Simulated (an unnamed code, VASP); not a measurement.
# TiS2: VASP beside the unnamed code, part 2 of 2

Wanted: the spread between two codes on one cell, functional and k mesh. The cell is taken from a series of runs on this material, whose earlier steps may have relaxed, scaled, displaced or heated it; both programs get it as it stands.

VASP 6.6.1 and the unnamed code.

So far: Starting point; VASP: zone-centre phonons, LDA.

**3. The unnamed code: zone-centre phonons, LDA**

Level of this step: the unnamed code beside VASP: Kohn-Sham DFT, plane waves, LDA (unnamed code).

The unnamed code runs on its default PAW (the set named soft_2) files.

The same cell, functional (in two slightly different forms), mesh and smearing now go to the unnamed code, which takes its cutoff from its data sets.

File input.yaml:

```yaml
crystal:
  lattice:
    - [3.3148900082, 0.0, 0.0]
    - [-1.6574450041, 2.8707789579, 0.0]
    - [0.0, 0.0, 5.446530053]
  atoms:
    - { symbol: Ti, position: [0.0, 0.0, 0.0] }
    - { symbol: S, position: [0.3333333333, 0.6666666667, 0.2609395387] }
    - { symbol: S, position: [0.6666666667, 0.3333333333, 0.7390604613] }
kpoints:
  mp_grid: { grid: [15, 15, 8] }
hamiltonian:
  xc: lda
scf:
  occupations: { method: methfessel_paxton, width: 0.2 }
output:
  eigenvalues: true
phonons:
  method: dfpt
```

Command:

```bash
$ dft run input.yaml --threads 4 --pin off --max-ram 16384MiB --backend cpu --events-out ev --progress --plain --runs-dir out
```

Numbers of over 12 decimals in the logs are rounded to 6 here.

Output:

```text
Engine: dft, aarch64-unknown-linux-gnu
Pseudopotentials: kind: paw
Pseudopotential: Ti, paw, valence charge 12, recommended cutoff 420 eV (normal), Ti.paw
Pseudopotential: S, paw, valence charge 6, recommended cutoff 420 eV (normal), S.paw
Functional definition: SPW92
  exchange = slater_x
  correlation = pw_c
Crystal: 3 atoms, lattice volume = 51.831 Å³
Basis set: ecut = 420 eV, 1039 PW (Γ), exchange–correlation on 48×48×80 points (8 copies of the dense FFT grid, shifted against one another)
Bands: 16, of which v1, the nominal top of the filled ones, is band 12 counted from 1 (11 counted from 0)
Symmetry: 12 space group operations
k-points: 488 of 1800 (irreducible under 2 space group operations, time reversal used)
Non-local potential: Ti, projectors of the file, l = 0: 3, l = 1: 2, l = 2: 3, l = 3: 1
Non-local potential: S, projectors of the file, l = 0: 2, l = 1: 2, l = 2: 2
PAW form: soft (Blöchl's): semilocal exchange-correlation on the pseudo side does not see the compensation charge
PAW frozen core: Ti, regenerated for the run's functional, and the local potential with it (the file was generated under x = pbe(κ = 0.804, μ = 0.219515), c = pbe(β = 0.066725))
PAW frozen core: S, regenerated for the run's functional, and the local potential with it (the file was generated under x = pbe(κ = 0.804, μ = 0.219515), c = pbe(β = 0.066725))
PAW one-centre angular grid: Ti, 590 points (default); XC on 64 Gauss nodes
PAW one-centre angular grid: S, 110 points (default); XC on 64 Gauss nodes
Initial density: superposition of atomic densities (neutral atoms: chi_scale 0, normalization atom), corrected by the library's trained network
Initial wavefunctions: pseudopotential atomic-orbital guess
Functional: x = slater, c = lda
SCF iter   1: F=—  HF=-4193.498207 eV  |F-HF|=—  |Δ(HF+E_count)|=         —  Δρ=6.63e-3  dr2=2.71e-2  ethr=1.77e-3  ⟨swp⟩=5.0  Hψ=39799  notcnv=0
preconditioner: auto → Kerker (q_TF=auto, 2.400 Å⁻¹)  [metal: Δε(μ)=0.013 eV  Ē_g=7.277 eV  σ=0.200 eV  W_gap=0.06  n_scr=10 (ndim 8)  ℏωp=20.6 eV  f_vac=0.002  D(μ)=0.59/eV (n_scr^D=2)]
SCF iter   2: F=—  HF=-4193.495491 eV  |F-HF|=—  |Δ(HF+E_count)|=   2.72e-3  S|Δr|=    0.00e0  Δρ=4.19e-3  dr2=1.18e-2  ethr=1.13e-4  ⟨swp⟩=1.0  Hψ=11712  notcnv=0
SCF iter   3: F=—  HF=-4193.493864 eV  |F-HF|=—  |Δ(HF+E_count)|=   1.63e-3  S|Δr|=    0.00e0  Δρ=3.21e-4  dr2=7.99e-5  ethr=4.91e-5  ⟨swp⟩=1.7  Hψ=8658  notcnv=0
SCF iter   4: F=—  HF=-4193.493861 eV  |F-HF|=—  |Δ(HF+E_count)|=   2.36e-6  S|Δr|=    0.00e0  Δρ=1.31e-4  dr2=1.79e-5  ethr=3.33e-7  ⟨swp⟩=2.1  Hψ=11250  notcnv=0
SCF iter   5: F=—  HF=-4193.493860 eV  |F-HF|=—  |Δ(HF+E_count)|=   1.71e-6  S|Δr|=    0.00e0  Δρ=3.61e-5  dr2=2.54e-6  ethr=7.47e-8  ⟨swp⟩=2.0  Hψ=10688  notcnv=0
SCF iter   6: F=—  HF=-4193.493860 eV  |F-HF|=—  |Δ(HF+E_count)|=   1.69e-7  S|Δr|=    0.00e0  Δρ=6.40e-6  dr2=4.05e-8  ethr=1.06e-8  ⟨swp⟩=2.4  Hψ=10358  notcnv=0
SCF iter   7: F=—  HF=-4193.493860 eV  |F-HF|=—  |Δ(HF+E_count)|=   3.70e-9  S|Δr|=    0.00e0  Δρ=1.71e-6  dr2=1.95e-9  ethr=1.69e-10  ⟨swp⟩=2.0  Hψ=10914  notcnv=0
SCF iter   8: F=—  HF=-4193.493860 eV  |F-HF|=—  |Δ(HF+E_count)|=  1.57e-10  S|Δr|=    0.00e0  Δρ=4.33e-7  dr2=1.72e-10  ethr=8.13e-12  ⟨swp⟩=1.8  Hψ=10770  notcnv=0
SCF iter   9: F=-4193.493860 eV  HF=-4193.493860 eV  |F-HF|=9.09e-13  |Δ(HF+E_count)|=  9.09e-12  S|Δr|=    0.00e0  Δρ=7.08e-8  dr2=2.30e-12  ethr=1.00e-12  ⟨swp⟩=4.4  Hψ=33789  notcnv=0
the search or the solves at the SCF's close seem to have found levels that the self-consistency loop had missed (the run counts 2). By its estimate they hold under 1e-12 electrons; where the run keeps them, the occupations were computed again with them
SCF 1 converged in 9 iterations: F = -4193.493860 eV  dr2 = 2.30e-12
  greatest PAW one-centre occupation: 0.999 electrons in one spin orbital (limit 2), on the Ti atom at site 0 (counted from 0), in its partial waves of l = 0
DFPT response loops at Γ: preconditioner auto → Kerker (q_TF=auto, 2.400 Å⁻¹) (partly filled bands, converged f_vac=0.000); β = 1.00, the filter's whole step (`scf.mixing.beta` (0.50) is not read by the response loops under this deck's `scf.mixing.preconditioner`; to damp them name `kerker` or `kerker_dos`, under which they read `scf.mixing.beta`, and type it under 1.00, their step now; both keys bind the ground state too); Broyden in place of MSR1
SCF converged after 9 iterations
Stability not checked: this state was not tested for a lower state beside it, because cold or Methfessel-Paxton smearing, or corrected tetrahedra, fill the levels in a way that the test cannot read (fill_not_monotonic; see scf.lower_state_search)
Free energy (F): -4193.493860 eV
Harris-Foulkes:  -4193.493860 eV  (|F-HF|=9.09e-13)
Internal energy: -4193.495739 eV  (E = F + TS)
E sigma→0 (E₀):  -4193.494329 eV
Entropy (-TS):   0.001879 eV (0.626 meV/atom)
Fermi energy:    8.967289 eV
--- Per-component energies (eV) ---
  E_band       = -184.110805
  E_kinetic    = 489.170508
  E_local      = -1443.682391  (includes V_loc(G=0)·N_el)
  E_nonlocal   = 69.046082
  E_hartree    = 591.101782
  E_xc         = -291.217019
  E_vxc        = -299.739506  (∫ρ·V_xc dr)
  E_paw        = -2135.656097  (= ΣΔE_a)
  E_vpaw       = -181.109181  (= ΣTr[D̂ρ^β])
  E_aug_tail   = 0.000114  (compensation charges beyond the density's cutoff)
  E_ewald      = -1472.891063
  E_core_change = 0.632345  (= ΣΔE_core)
  E_smearing   = 0.001879  (= −TS)
  E_closure    = 0.000000  (closes the sum)
  Σ components = -4193.493860   (vs F -4193.493860, Δ=0.00e0)
--- Band table (eV; the first three rows and the last of 488) ---
  k-point 0: bands = [... 8 lower, 6.1958, 9.2831, 9.2834, 9.2834, 9.5411, 9.5411, 9.8197, 12.6083]
  k-point 1: bands = [... 8 lower, 6.2061, 8.7046, 9.2355, 9.2355, 9.5378, 9.5378, 10.1650, 12.6827]
  k-point 2: bands = [... 8 lower, 6.2316, 7.7702, 9.1274, 9.1274, 9.5266, 9.5266, 10.4746, 12.8624]
  k-point 487: bands = [... 8 lower, 5.4762, 5.8367, 6.3077, 7.1322, 10.0333, 10.7414, 11.0210, 12.1307]
--- Phonons (Γ-DFPT): 4 representative perturbations + reference, on 488 of 1800 k-points (Σ response iterations 12) ---
  k mesh reduced under 2 symmetry operations, with k and −k counted as one. Each operation leaves every solved perturbation unchanged. A smaller set is not used because it would not reduce the number of displacements times k-points to solve
  ASR residual: 1.663e-5 → 0.000e0 eV/Å²; symmetrization residual: 2.936e-6 eV/Å²
  ASR residual per site (eV/Å²): 1.10e-5 1.66e-5 1.66e-5
  Γ frequencies (cm⁻¹): 0.00 0.00 0.00 195.56 195.56 247.95 247.95 342.86 386.59
  non-analytic LO–TO correction: not included (Born effective charges unavailable; polar crystals: no LO–TO splitting at Γ)
```

Run time: 34 s. Hardware: 4 threads of Arm Neoverse V2, shared host; peak memory 1.4 GiB.

**4. Side by side**

Known differences besides the potentials themselves: the two LDA forms differ slightly; the cutoff is 420 eV in the unnamed code and 500 eV in VASP; VASP's log shows a relativistic correction to its local exchange, the unnamed code's none. Total energies have different zeros and are not compared.

Both answers:

```csv
quantity,unnamed code,VASP,difference
optical mode 1 to 2 (cm⁻¹),195.6,197.5,-0.98 %
optical mode 3 to 4 (cm⁻¹),247.9,248.2,-0.08 %
optical mode 5 (cm⁻¹),342.9,342.9,+0.00 %
optical mode 6 (cm⁻¹),386.6,388.7,-0.54 %
```

Modes are paired by rising frequency, not by their patterns, so a pair may set unlike modes beside each other; they are those without the splitting of longitudinal modes.

**5. Results**

```
r.m.s. difference of the optical zone-centre modes, each program's sorted by frequency (zone-centre phonons, LDA) : 1.4 cm⁻¹
difference in optical mode 1 to 2 (zone-centre phonons, LDA)                                                      : -1.0 %
```

What this shows: The r.m.s. difference of the optical zone-centre modes, each program's sorted by frequency is 1.4 cm⁻¹ (zone-centre phonons, LDA). Among the rows given in per cent, the largest difference of the zone-centre phonons, LDA pair is in optical mode 1 to 2, -1.0 %. How closely two codes agree says nothing of how well the functional describes the real material.

[Lines on the potential files, build, host, timing and source positions are cut from VASP's logs without a mark.]

[Logs are printed without paths, hosts, clocks, repeated set-up lines and the standing remarks that a program may print on its own settings, such as how far it seeks lower states.]

[Hosts, paths, dates, database ids (printed as entryN), source tags and the programs' standing remarks are cut or masked in the printed files.]

[VASP runs that did not converge can be left out without a line of their own.]
